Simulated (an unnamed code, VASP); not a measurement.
**Cross-check of AlCo between VASP and the unnamed code**

Wanted: the spread between two codes on one cell, functional and k mesh. The cell is taken from a series of runs on this material, whose earlier steps may have relaxed, scaled, displaced or heated it; both programs get it as it stands.

Program: the unnamed code. Level of theory: plane waves, with VASP 6.6.1 beside it; PBEsol. Results are calculated unless marked as measured.

## 1. Starting point

It takes space group P4/mmm (No. 123, tetragonal). The conventional cell has a = 2.831 Å, b = 2.831 Å, c = 2.794 Å, α = 90.00°, β = 90.00°, γ = 90.00°. Al has 8 Co at 2.44 Å nearest. Co has 8 Al at 2.44 Å nearest. Farther neighbours are not listed.

Coordinates:

```cif
data_structure
_symmetry_space_group_name_H-M 'P4/mmm'
_symmetry_Int_Tables_number 123
_cell_length_a 2.8306
_cell_length_b 2.8306
_cell_length_c 2.7940
_cell_angle_alpha 90.000
_cell_angle_beta 90.000
_cell_angle_gamma 90.000
_cell_volume 22.39
loop_
_atom_site_label
_atom_site_type_symbol
_atom_site_symmetry_multiplicity
_atom_site_Wyckoff_symbol
_atom_site_fract_x
_atom_site_fract_y
_atom_site_fract_z
_atom_site_occupancy
Al1 Al 1 a 0.00000 0.00000 0.00000 1
Co1 Co 1 d 0.50000 0.50000 0.50000 1
```

## 2. The unnamed code: zone-centre phonons, PBEsol

The unnamed code runs on its PAW soft_1 files.

Second derivatives magnify differences that forces hide, and they need a tight electronic threshold.

Input file input.yaml:

```yaml
crystal:
  lattice:
    - [2.8306383192, 0.0, 0.0]
    - [0.0, 2.8306383192, 0.0]
    - [0.0, 0.0, 2.7939868382]
  atoms:
    - { symbol: Al, position: [0.0, 0.0, 0.0] }
    - { symbol: Co, position: [0.5, 0.5, 0.5] }
kpoints:
  mp_grid: { grid: [16, 16, 16] }
hamiltonian:
  xc: pbesol
  pseudopotentials: { kind: paw, paw: { folder: soft_1 }, xc_functional: pbe }
scf:
  occupations: { method: methfessel_paxton, width: 0.2 }
output:
  eigenvalues: true
phonons:
  method: dfpt
```

Run with:

```sh
dft run input.yaml --threads 4 --pin off --max-ram 10240MiB --backend cpu --events-out ev --progress --plain --runs-dir out
```

Numbers of over 12 decimals in the logs are rounded to 6 here.

The log of the run:

```text
zone centre: on kpoints.mp_grid the ground state, and the responses unless they are solved on pairs of k-points, stand on 729 of the mesh's 4096 k-points, reduced under 8 symmetry operations, with k and −k counted as one. Each operation leaves every solved displacement unchanged or reverses it
Engine: dft, aarch64-unknown-linux-gnu
Pseudopotentials: kind: paw
Pseudopotential: Al, paw, valence charge 3, recommended cutoff 420 eV (normal), soft_1/Al.paw
Pseudopotential: Co, paw, valence charge 17, recommended cutoff 420 eV (normal), soft_1/Co.paw
Functional definition: PBEsol
  exchange = pbesol_x
  correlation = pbesol_c
Crystal: 2 atoms, lattice volume = 22.387 Å³
Basis set: ecut = 420 eV, 461 PW (Γ), exchange–correlation on 40×40×40 points (8 copies of the dense FFT grid, shifted against one another)
Bands: 14, of which v1, the nominal top of the filled ones, is band 10 counted from 1 (9 counted from 0)
Symmetry: 16 space group operations
k-points: 729 of 4096 (irreducible under 8 space group operations)
Non-local potential: Al, projectors of the file, l = 0: 2, l = 1: 2, l = 2: 1
Non-local potential: Co, projectors of the file, l = 0: 3, l = 1: 2, l = 2: 3, l = 3: 1
PAW form: soft (Blöchl's): semilocal exchange-correlation on the pseudo side does not see the compensation charge
PAW frozen core: Al, regenerated for the run's functional, and the local potential with it (the file was generated under x = pbe(κ = 0.804, μ = 0.219515), c = pbe(β = 0.066725))
PAW frozen core: Co, regenerated for the run's functional, and the local potential with it (the file was generated under x = pbe(κ = 0.804, μ = 0.219515), c = pbe(β = 0.066725))
PAW one-centre angular grid: Al, 110 points (default); XC on 64 Gauss nodes
PAW one-centre angular grid: Co, 590 points (default); XC on 64 Gauss nodes
Initial density: superposition of atomic densities (chi_scale 0.1, normalization cell, long waves kept (reshape's long-wave potential 0.00 eV rms))
Initial wavefunctions: pseudopotential atomic-orbital guess
Functional: x = pbesol(κ = 0.804, μ = 0.123457), c = pbesol(β = 0.046)
SCF iter   1: F=—  HF=-5618.988783 eV  |F-HF|=—  |Δ(HF+E_count)|=         —  Δρ=6.95e-2  dr2=9.24e-1  ethr=3.10e-3  ⟨swp⟩=4.1  Hψ=46321  notcnv=0
preconditioner: auto → none  [metal: Δε(μ)=0.006 eV  Ē_g=8.726 eV  σ=0.200 eV  W_gap=0.03  n_scr=6 (ndim 8)  ℏωp=27.2 eV  f_vac=0.000  D(μ)=0.92/eV (n_scr^D=6)  sad-step TF]
SCF iter   2: F=—  HF=-5618.975985 eV  |F-HF|=—  |Δ(HF+E_count)|=   1.28e-2  S|Δr|=    0.00e0  Δρ=7.58e-2  dr2=1.13e0  ethr=3.10e-3  ⟨swp⟩=1.0  Hψ=16038  notcnv=0
SCF iter   3: F=—  HF=-5618.783477 eV  |F-HF|=—  |Δ(HF+E_count)|=   1.93e-1  S|Δr|=    0.00e0  Δρ=1.33e-2  dr2=3.31e-2  ethr=3.10e-3  ⟨swp⟩=2.2  Hψ=13999  notcnv=0
SCF iter   4: F=—  HF=-5618.777431 eV  |F-HF|=—  |Δ(HF+E_count)|=   6.05e-3  S|Δr|=    0.00e0  Δρ=5.46e-3  dr2=5.05e-3  ethr=1.66e-4  ⟨swp⟩=1.1  Hψ=15638  notcnv=0  defer=16
SCF iter   5: F=—  HF=-5618.776279 eV  |F-HF|=—  |Δ(HF+E_count)|=   1.15e-3  S|Δr|=    0.00e0  Δρ=8.44e-4  dr2=1.37e-4  ethr=2.52e-5  ⟨swp⟩=1.1  Hψ=10402  notcnv=0  defer=16
SCF iter   6: F=—  HF=-5618.776236 eV  |F-HF|=—  |Δ(HF+E_count)|=   4.36e-5  S|Δr|=    0.00e0  Δρ=8.16e-5  dr2=1.01e-6  ethr=6.84e-7  ⟨swp⟩=2.2  Hψ=12886  notcnv=0  defer=16
SCF iter   7: F=—  HF=-5618.776232 eV  |F-HF|=—  |Δ(HF+E_count)|=   4.08e-6  S|Δr|=    0.00e0  Δρ=8.65e-6  dr2=9.84e-9  ethr=5.06e-9  ⟨swp⟩=2.2  Hψ=14508  notcnv=0  defer=16
SCF iter   8: F=—  HF=-5618.776232 eV  |F-HF|=—  |Δ(HF+E_count)|=   6.57e-9  S|Δr|=    0.00e0  Δρ=1.31e-6  dr2=1.76e-10  ethr=4.92e-11  ⟨swp⟩=2.3  Hψ=16840  notcnv=0  defer=16
SCF iter   9: F=-5618.776232 eV  HF=-5618.776232 eV  |F-HF|=5.46e-12  |Δ(HF+E_count)|=  1.13e-10  S|Δr|=    0.00e0  Δρ=1.79e-7  dr2=4.53e-12  ethr=1.00e-12  ⟨swp⟩=5.2  Hψ=43903  notcnv=0
SCF 1 converged in 9 iterations: F = -5618.776232 eV  dr2 = 4.53e-12
  greatest PAW one-centre occupation: 1.001 electrons in one spin orbital (limit 2), on the Co atom at site 1 (counted from 0), in its partial waves of l = 1
DFPT response loops at Γ: preconditioner auto → Kerker (q_TF=auto, 2.678 Å⁻¹) (partly filled bands, converged f_vac=0.000); β = 1.00, the filter's whole step (`scf.mixing.beta` (0.50) is not read by the response loops under this deck's `scf.mixing.preconditioner`; to damp them name `kerker` or `kerker_dos`, under which they read `scf.mixing.beta`, and type it under 1.00, their step now; both keys bind the ground state too); Broyden in place of MSR1
SCF converged after 9 iterations
Stability not checked: this state was not tested for a lower state beside it, because cold or Methfessel-Paxton smearing, or corrected tetrahedra, fill the levels in a way that the test cannot read (fill_not_monotonic; see scf.lower_state_search)
Free energy (F): -5618.776232 eV
Harris-Foulkes:  -5618.776232 eV  (|F-HF|=5.46e-12)
Internal energy: -5618.777634 eV  (E = F + TS)
E sigma→0 (E₀):  -5618.776582 eV
Entropy (-TS):   0.001403 eV (0.701 meV/atom)
Fermi energy:    14.929606 eV
Step filling:    the computed levels leave a gap of 0.0025 eV = 0.0 smearing widths at the electron count; against every level under it full and every level over it empty, smearing changes F+E_penalty+E_count by +0.546 meV and its σ→0 estimate by +0.195 meV
--- Per-component energies (eV) ---
  E_band       = -275.221441
  E_kinetic    = 323.364295
  E_local      = -3451.688132  (includes V_loc(G=0)·N_el)
  E_nonlocal   = 450.230547
  E_hartree    = 1560.397231
  E_xc         = -131.841771
  E_vxc        = -151.354736  (∫ρ·V_xc dr)
  E_paw        = -2000.614055  (= ΣΔE_a)
  E_vpaw       = -566.567732  (= ΣTr[D̂ρ^β])
  E_aug_tail   = -0.000016  (compensation charges beyond the density's cutoff)
  E_ewald      = -2368.833293
  E_core_change = 0.207559  (= ΣΔE_core)
  E_smearing   = 0.001403  (= −TS)
  E_closure    = -0.000000  (closes the sum)
  Σ components = -5618.776232   (vs F -5618.776232, Δ=0.00e0)
--- Band table (eV; the first three rows and the last of 729) ---
  k-point 0: bands = [... 6 lower, 11.7835, 14.0346, 14.0883, 14.0883, 20.8692, 20.8692, 21.3584, 23.7359]
  k-point 1: bands = [... 6 lower, 11.7824, 14.0395, 14.0429, 14.0429, 20.5441, 20.9784, 20.9784, 23.7244]
  k-point 2: bands = [... 6 lower, 11.8476, 13.9186, 13.9186, 14.0534, 19.1480, 21.2946, 21.2946, 23.6901]
  k-point 728: bands = [... 6 lower, 10.8268, 14.6796, 14.7309, 17.2413, 17.2413, 17.2916, 19.3654, 20.3803]
--- Phonons (Γ-DFPT): 4 representative perturbations + reference, on 729 of 4096 k-points (Σ response iterations 12) ---
  k mesh reduced under 8 symmetry operations, with k and −k counted as one. Each operation leaves every solved displacement unchanged or reverses it
  ASR residual: 4.168e-5 → 0.000e0 eV/Å²; symmetrization residual: 1.733e-6 eV/Å²
  ASR residual per site (eV/Å²): 1.81e-5 4.17e-5
  Γ frequencies (cm⁻¹): 0.00 0.00 0.00 341.99 342.47 342.47
  non-analytic LO–TO correction: not included (Born effective charges unavailable; polar crystals: no LO–TO splitting at Γ)
```

Elapsed: 23 s, on 4 threads of Arm Neoverse V1, shared host; peak memory 0.94 GiB.

[end of part 1 of 2]

[Lines on the potential files, build, host, timing and source positions are cut from VASP's logs without a mark.]

[Logs are printed without paths, hosts, clocks, repeated set-up lines and the standing remarks that a program may print on its own settings, such as how far it seeks lower states.]

[Hosts, paths, dates, database ids (printed as entryN), source tags and the programs' standing remarks are cut or masked in the printed files.]

[VASP runs that did not converge can be left out without a line of their own.]
